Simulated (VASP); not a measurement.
# GdO2 (P4/nmm) in VASP: single point with PBEsol+U

Aim: the single point of GdO2 with PBEsol+U.

Program: VASP 6.6.1. These are calculated values, not measurements. Logs are shortened: lines on timing, memory, paths and dates and some standing lists are left out, and cuts for length are marked.

### 1 The cell of the first run

It takes space group P4/nmm (No. 129, tetragonal). The conventional cell has a = 3.373 Å, b = 3.373 Å, c = 6.465 Å, α = 90.00°, β = 90.00°, γ = 90.00°. Gd (site symmetry 4mm) has 9 O at 2.38 to 2.47 Å within 3.1 Å. O (site symmetry -4m2) has 8 O at 2.39 to 2.90 Å and 4 Gd at 2.42 Å within 3.2 Å. Within 3.1 Å of O (site symmetry 4mm) lie 5 Gd at 2.38 to 2.47 Å and 8 O at 2.90 to 2.96 Å.

### 2 Single point, PBEsol+U, collinear spin, antiferromagnetic start

Input file INCAR:

```
PREC = Accurate ; ENCUT = 520
EDIFF = 1E-6 ; ISMEAR = -1
SIGMA = 0.1 ; LREAL = False
LASPH = True ; NELM = 150
ALGO = Normal ; ISIF = 2
LWAVE = False ; LCHARG = False
ISPIN = 2 ; MAGMOM = 7 -7 -7 7 0 0 0 0 0 0 0 0
LORBIT = 11 ; LMAXMIX = 6
LDAU = True ; LDAUTYPE = 2
LDAUL = 3 -1 ; LDAUU = 4.8 0
LDAUJ = 0 0 ; LDAUPRINT = 1
GGA = PS ; NBANDS = 76
KPAR = 4
```

Input file KPOINTS:

```
Automatic mesh
0
Gamma
  8 8 2
```

Input file POSCAR:

```
GdO2
1.0
    3.3733800000      0.0000000000      0.0000000000
    0.0000000000      3.3733800000      0.0000000000
    0.0000000000      0.0000000000     12.9308880000
Gd O
4 8
Direct
    0.0000000000      0.5000000000      0.3660565000
    0.0000000000      0.5000000000      0.8660565000
    0.5000000000      0.0000000000      0.1339435000
    0.5000000000      0.0000000000      0.6339435000
    0.0000000000      0.0000000000      0.0000000000
    0.0000000000      0.0000000000      0.5000000000
    0.5000000000      0.5000000000      0.0000000000
    0.5000000000      0.5000000000      0.5000000000
    0.5000000000      0.0000000000      0.3177100000
    0.5000000000      0.0000000000      0.8177100000
    0.0000000000      0.5000000000      0.1822900000
    0.0000000000      0.5000000000      0.6822900000
```

Potentials or basis: VASP PAW PBE potentials, release 64 (Gd, O).

Launch:

```bash
> cat potpaw_PBE.64/Gd/POTCAR potpaw_PBE.64/O/POTCAR > POTCAR
> mpirun -np 4 vasp_std > vasp.out
```

OUTCAR:

```text
PREC = Accurate
   ENCUT = 520
   EDIFF = 1E-6
   ISMEAR = -1
   LREAL = False
   LASPH = True
   NELM = 150
   ISIF = 2
   ISPIN = 2
   LORBIT = 11
   GGA = PS

 ion  position               nearest neighbor table
   1  0.000  0.500  0.366-  11 2.38   8 2.42   6 2.42   6 2.42   8 2.42   9 2.47   9 2.47   9 2.47
                             9 2.47
   2  0.000  0.500  0.866-  12 2.38   7 2.42   5 2.42   5 2.42   7 2.42  10 2.47  10 2.47  10 2.47
                            10 2.47
   3  0.500  0.000  0.134-   9 2.38   7 2.42   5 2.42   7 2.42   5 2.42  11 2.47  11 2.47  11 2.47
                            11 2.47
   4  0.500  0.000  0.634-  10 2.38   8 2.42   6 2.42   8 2.42   6 2.42  12 2.47  12 2.47  12 2.47
                            12 2.47
   5  0.000  0.000  0.000-   2 2.42   3 2.42   2 2.42   3 2.42
   6  0.000  0.000  0.500-   1 2.42   4 2.42   1 2.42   4 2.42
   7  0.500  0.500  0.000-   2 2.42   3 2.42   3 2.42   2 2.42
   8  0.500  0.500  0.500-   1 2.42   4 2.42   4 2.42   1 2.42
   9  0.500  0.000  0.318-   3 2.38   1 2.47   1 2.47   1 2.47   1 2.47
  10  0.500  0.000  0.818-   4 2.38   2 2.47   2 2.47   2 2.47   2 2.47
  11  0.000  0.500  0.182-   1 2.38   3 2.47   3 2.47   3 2.47   3 2.47
  12  0.000  0.500  0.682-   2 2.38   4 2.47   4 2.47   4 2.47   4 2.47
[... 7 lines left out ...]
 A1 = (   3.3733800000,   0.0000000000,   0.0000000000)
 A2 = (   0.0000000000,   3.3733800000,   0.0000000000)
 A3 = (   0.0000000000,   0.0000000000,  12.9308880000)

Analysis of symmetry for initial positions (statically):
=====================================================================
 Subroutine PRICEL returns following result:

  LATTYP: Found a simple tetragonal cell.
 ALAT       =     3.3733800000
 C/A-ratio  =     1.9166070825
[... 12 lines left out ...]
 Subroutine GETGRP returns: Found 16 space group operations
 (whereof  8 operations were pure point group operations)
 out of a pool of 16 trial point group operations.

The static configuration has the point symmetry D_2d.
 The point group associated with its full space group is D_4h.

Analysis of symmetry for dynamics (positions and initial velocities):
=====================================================================
 Subroutine PRICEL returns following result:

  LATTYP: Found a simple tetragonal cell.
 ALAT       =     3.3733800000
 C/A-ratio  =     1.9166070825
[... 12 lines left out ...]
 Subroutine GETGRP returns: Found 16 space group operations
 (whereof  8 operations were pure point group operations)
 out of a pool of 16 trial point group operations.

The dynamic configuration has the point symmetry D_2d.
 The point group associated with its full space group is D_4h.
[... 358 lines left out ...]
 spin component 1

 k-point     1 :       0.0000    0.0000    0.0000
  band No.  band energies     occupation
      1     -40.0783      1.00000
      2     -40.0680      1.00000
      3     -36.9807      1.00000
      4     -36.9646      1.00000
      5     -18.4943      1.00000
      6     -17.7122      1.00000
[... 3593 lines left out ...]
     71       8.1577      0.00000
     72       8.1577      0.00000

 [... further k-points ...]

 [bands above 72 left out]

------------------------ aborting loop because EDIFF is reached ----------------------------------------

  FORCE on cell =-STRESS in cart. coord.  units (eV):
  Direction    XX          YY          ZZ          XY          YZ          ZX
  --------------------------------------------------------------------------------------
  -------------------------------------------------------------------------------------
  Total       -5.1718634     -5.1718634     -4.3828539      0.0000000      0.0000000      0.0000000
  in kB      -56.3117140    -56.3117140    -47.7209071      0.0000000      0.0000000      0.0000000
  external PRESSURE =     -53.4481117 kB  Pullay stress =       0.0000000 kB

 VOLUME and BASIS-vectors are now :
 -----------------------------------------------------------------------------
  energy-cutoff  :      520.00
  volume of cell :      147.15
      direct lattice vectors                 reciprocal lattice vectors
     3.373380000  0.000000000  0.000000000     0.296438587  0.000000000  0.000000000
     0.000000000  3.373380000  0.000000000     0.000000000  0.296438587  0.000000000
     0.000000000  0.000000000 12.930888000     0.000000000  0.000000000  0.077334209

 POSITION                                       TOTAL-FORCE (eV/Angst)
 -----------------------------------------------------------------------------------
      0.00000      1.68669      4.73344        -0.000000     -0.000000     -0.049554
      0.00000      1.68669     11.19888         0.000000      0.000000     -0.049554
      1.68669      0.00000      1.73201        -0.000000     -0.000000      0.049554
      1.68669      0.00000      8.19745        -0.000000      0.000000      0.049554
      0.00000      0.00000      0.00000        -0.000000      0.000000      0.000000
      0.00000      0.00000      6.46544         0.000000     -0.000000      0.000000
      1.68669      1.68669      0.00000        -0.000000     -0.000000      0.000000
      1.68669      1.68669      6.46544        -0.000000      0.000000      0.000000
      1.68669      0.00000      4.10827        -0.000000      0.000000      0.039493
      1.68669      0.00000     10.57372        -0.000000     -0.000000      0.039493
      0.00000      1.68669      2.35717         0.000000      0.000000     -0.039493
      0.00000      1.68669      8.82262         0.000000      0.000000     -0.039493
 -----------------------------------------------------------------------------------
    total drift:                                0.000000     -0.000000      0.000000

  FREE ENERGIE OF THE ION-ELECTRON SYSTEM (eV)
  ---------------------------------------------------
  free  energy   TOTEN  =      -121.3373134958 eV

  energy  without entropy=     -121.1617890614  energy(sigma->0) =     -121.24955128

 total charge

# of ion       s       p       d       f       tot
--------------------------------------------------
    1        2.024   5.648   0.466   6.999  15.137
    2        2.024   5.648   0.466   6.999  15.137
    3        2.024   5.648   0.466   6.999  15.137
    4        2.024   5.648   0.466   6.999  15.137
    5        1.593   3.250   0.000   0.000   4.843
    6        1.593   3.250   0.000   0.000   4.843
    7        1.593   3.250   0.000   0.000   4.843
    8        1.593   3.250   0.000   0.000   4.843
    9        1.554   3.411   0.000   0.000   4.965
   10        1.554   3.411   0.000   0.000   4.965
   11        1.554   3.411   0.000   0.000   4.965
   12        1.554   3.411   0.000   0.000   4.965
--------------------------------------------------
tot         20.683  49.234   1.866  27.995  99.777

 magnetization (x)

# of ion       s       p       d       f       tot
--------------------------------------------------
    1       -0.006  -0.078   0.044   6.885   6.845
    2        0.006   0.078  -0.044  -6.885  -6.845
    3        0.006   0.078  -0.044  -6.885  -6.845
    4       -0.006  -0.078   0.044   6.885   6.845
    5        0.004   0.203   0.000   0.000   0.207
    6       -0.004  -0.203   0.000   0.000  -0.207
    7        0.004   0.203   0.000   0.000   0.207
    8       -0.004  -0.203   0.000   0.000  -0.207
    9       -0.001  -0.023   0.000   0.000  -0.024
   10        0.001   0.023   0.000   0.000   0.024
   11        0.001   0.023   0.000   0.000   0.024
   12       -0.001  -0.023   0.000   0.000  -0.024
--------------------------------------------------
tot          0.000   0.000   0.000   0.000   0.000
```

OSZICAR:

```text
N       E                     dE             d eps       ncg     rms          rms(c)
DAV:   1     0.201945918610E+04    0.20195E+04   -0.30772E+04 13828   0.809E+03
DAV:   2     0.676778863091E+03   -0.13427E+04   -0.12317E+04 14984   0.178E+03
[... 13 lines left out ...]
DAV:  90    -0.121337311716E+03   -0.26204E-04   -0.32810E-04 17680   0.855E-02    0.332E-01
DAV:  91    -0.121337315740E+03   -0.40246E-05   -0.62709E-05 15992   0.242E-01    0.701E-01
DAV:  92    -0.121337311946E+03    0.37942E-05   -0.38133E-05 15964   0.128E-01    0.221E-01
DAV:  93    -0.121337311719E+03    0.22722E-06   -0.35451E-05 16120   0.852E-02    0.665E-02
DAV:  94    -0.121337313232E+03   -0.15131E-05   -0.15147E-05 13696   0.232E-02    0.331E-02
DAV:  95    -0.121337313496E+03   -0.26386E-06   -0.13314E-06  6760   0.164E-02
   1 F= -.12133731E+03 E0= -.12124955E+03  d E =-.175524E+00  mag=    -0.0000
```

stdout:

```text
POSCAR found type information on POSCAR GdO
 POSCAR found :  2 types and      12 ions
 scaLAPACK will be used
 -----------------------------------------------------------------------------
|                                                                             |
|                                                                             |
|     You enforced a specific xc type in the INCAR file but a different       |
|     I HOPE YOU KNOW WHAT YOU ARE DOING!                                     |
|                                                                             |
 -----------------------------------------------------------------------------

 LDA part: xc-table for (Slater+PW92), standard interpolation
 POSCAR, INCAR and KPOINTS ok, starting setup
 FFT: planning ... GRIDC
 FFT: planning ... GRID_SOFT
 FFT: planning ... GRID
 WAVECAR not read
 entering main loop
```

Wall time 37 min (4 MPI ranks of Intel Xeon Platinum 8259CL at 2.50GHz (Skylake/Cascade Lake), shared host); peak memory 0.66 GiB.

Results:

| Item | Value |
| --- | --- |
| Free energy | -121.3373 eV |
| Pressure | -5.3 GPa |
| Largest force | 0.050 eV/Å |
| Band gap on the k mesh | zero (filled and empty bands overlap) |
| Net moment | 0.00 μB per cell |
| Site moments | Gd +6.84, -6.84 (each value once); O +0.21, -0.21, -0.02, +0.02 (each value once) μB |
| Valence electrons inside the program's atomic spheres | Gd 15.14; O 4.84, 4.96 (each value once) |

Forces in eV/Å, atoms in the order of the input:
```
Gd   0.000  0.000 -0.050
Gd   0.000  0.000 -0.050
Gd   0.000  0.000  0.050
Gd   0.000  0.000  0.050
O    0.000  0.000  0.000
O    0.000  0.000  0.000
O    0.000  0.000  0.000
O    0.000  0.000  0.000
O    0.000  0.000  0.039
O    0.000  0.000  0.039
O    0.000  0.000 -0.039
O    0.000  0.000 -0.039
```

Eigenvalues of the final occupation matrices:
| site | spin | trace | eigenvalues |
| --- | --- | --- | --- |
| site 1 f | 1 | 6.95 | 0.99 0.99 0.99 0.99 0.99 0.99 0.99 |
| site 1 f | 2 | 0.06 | 0.00 0.00 0.01 0.01 0.01 0.01 0.01 |
| site 2 f | 1 | 0.06 | 0.00 0.00 0.01 0.01 0.01 0.01 0.01 |
| site 2 f | 2 | 6.95 | 0.99 0.99 0.99 0.99 0.99 0.99 0.99 |
| site 3 f | 1 | 0.06 | 0.00 0.00 0.01 0.01 0.01 0.01 0.01 |
| site 3 f | 2 | 6.95 | 0.99 0.99 0.99 0.99 0.99 0.99 0.99 |
| site 4 f | 1 | 6.95 | 0.99 0.99 0.99 0.99 0.99 0.99 0.99 |
| site 4 f | 2 | 0.06 | 0.00 0.00 0.01 0.01 0.01 0.01 0.01 |

Caveat: the cell stands under tension; the PAW data sets were made with another functional, which shifts forces and pressure a little; spin-orbit coupling is left out, which moves the levels of the heavy elements. The state reached can hang on the start; a lower one may exist.
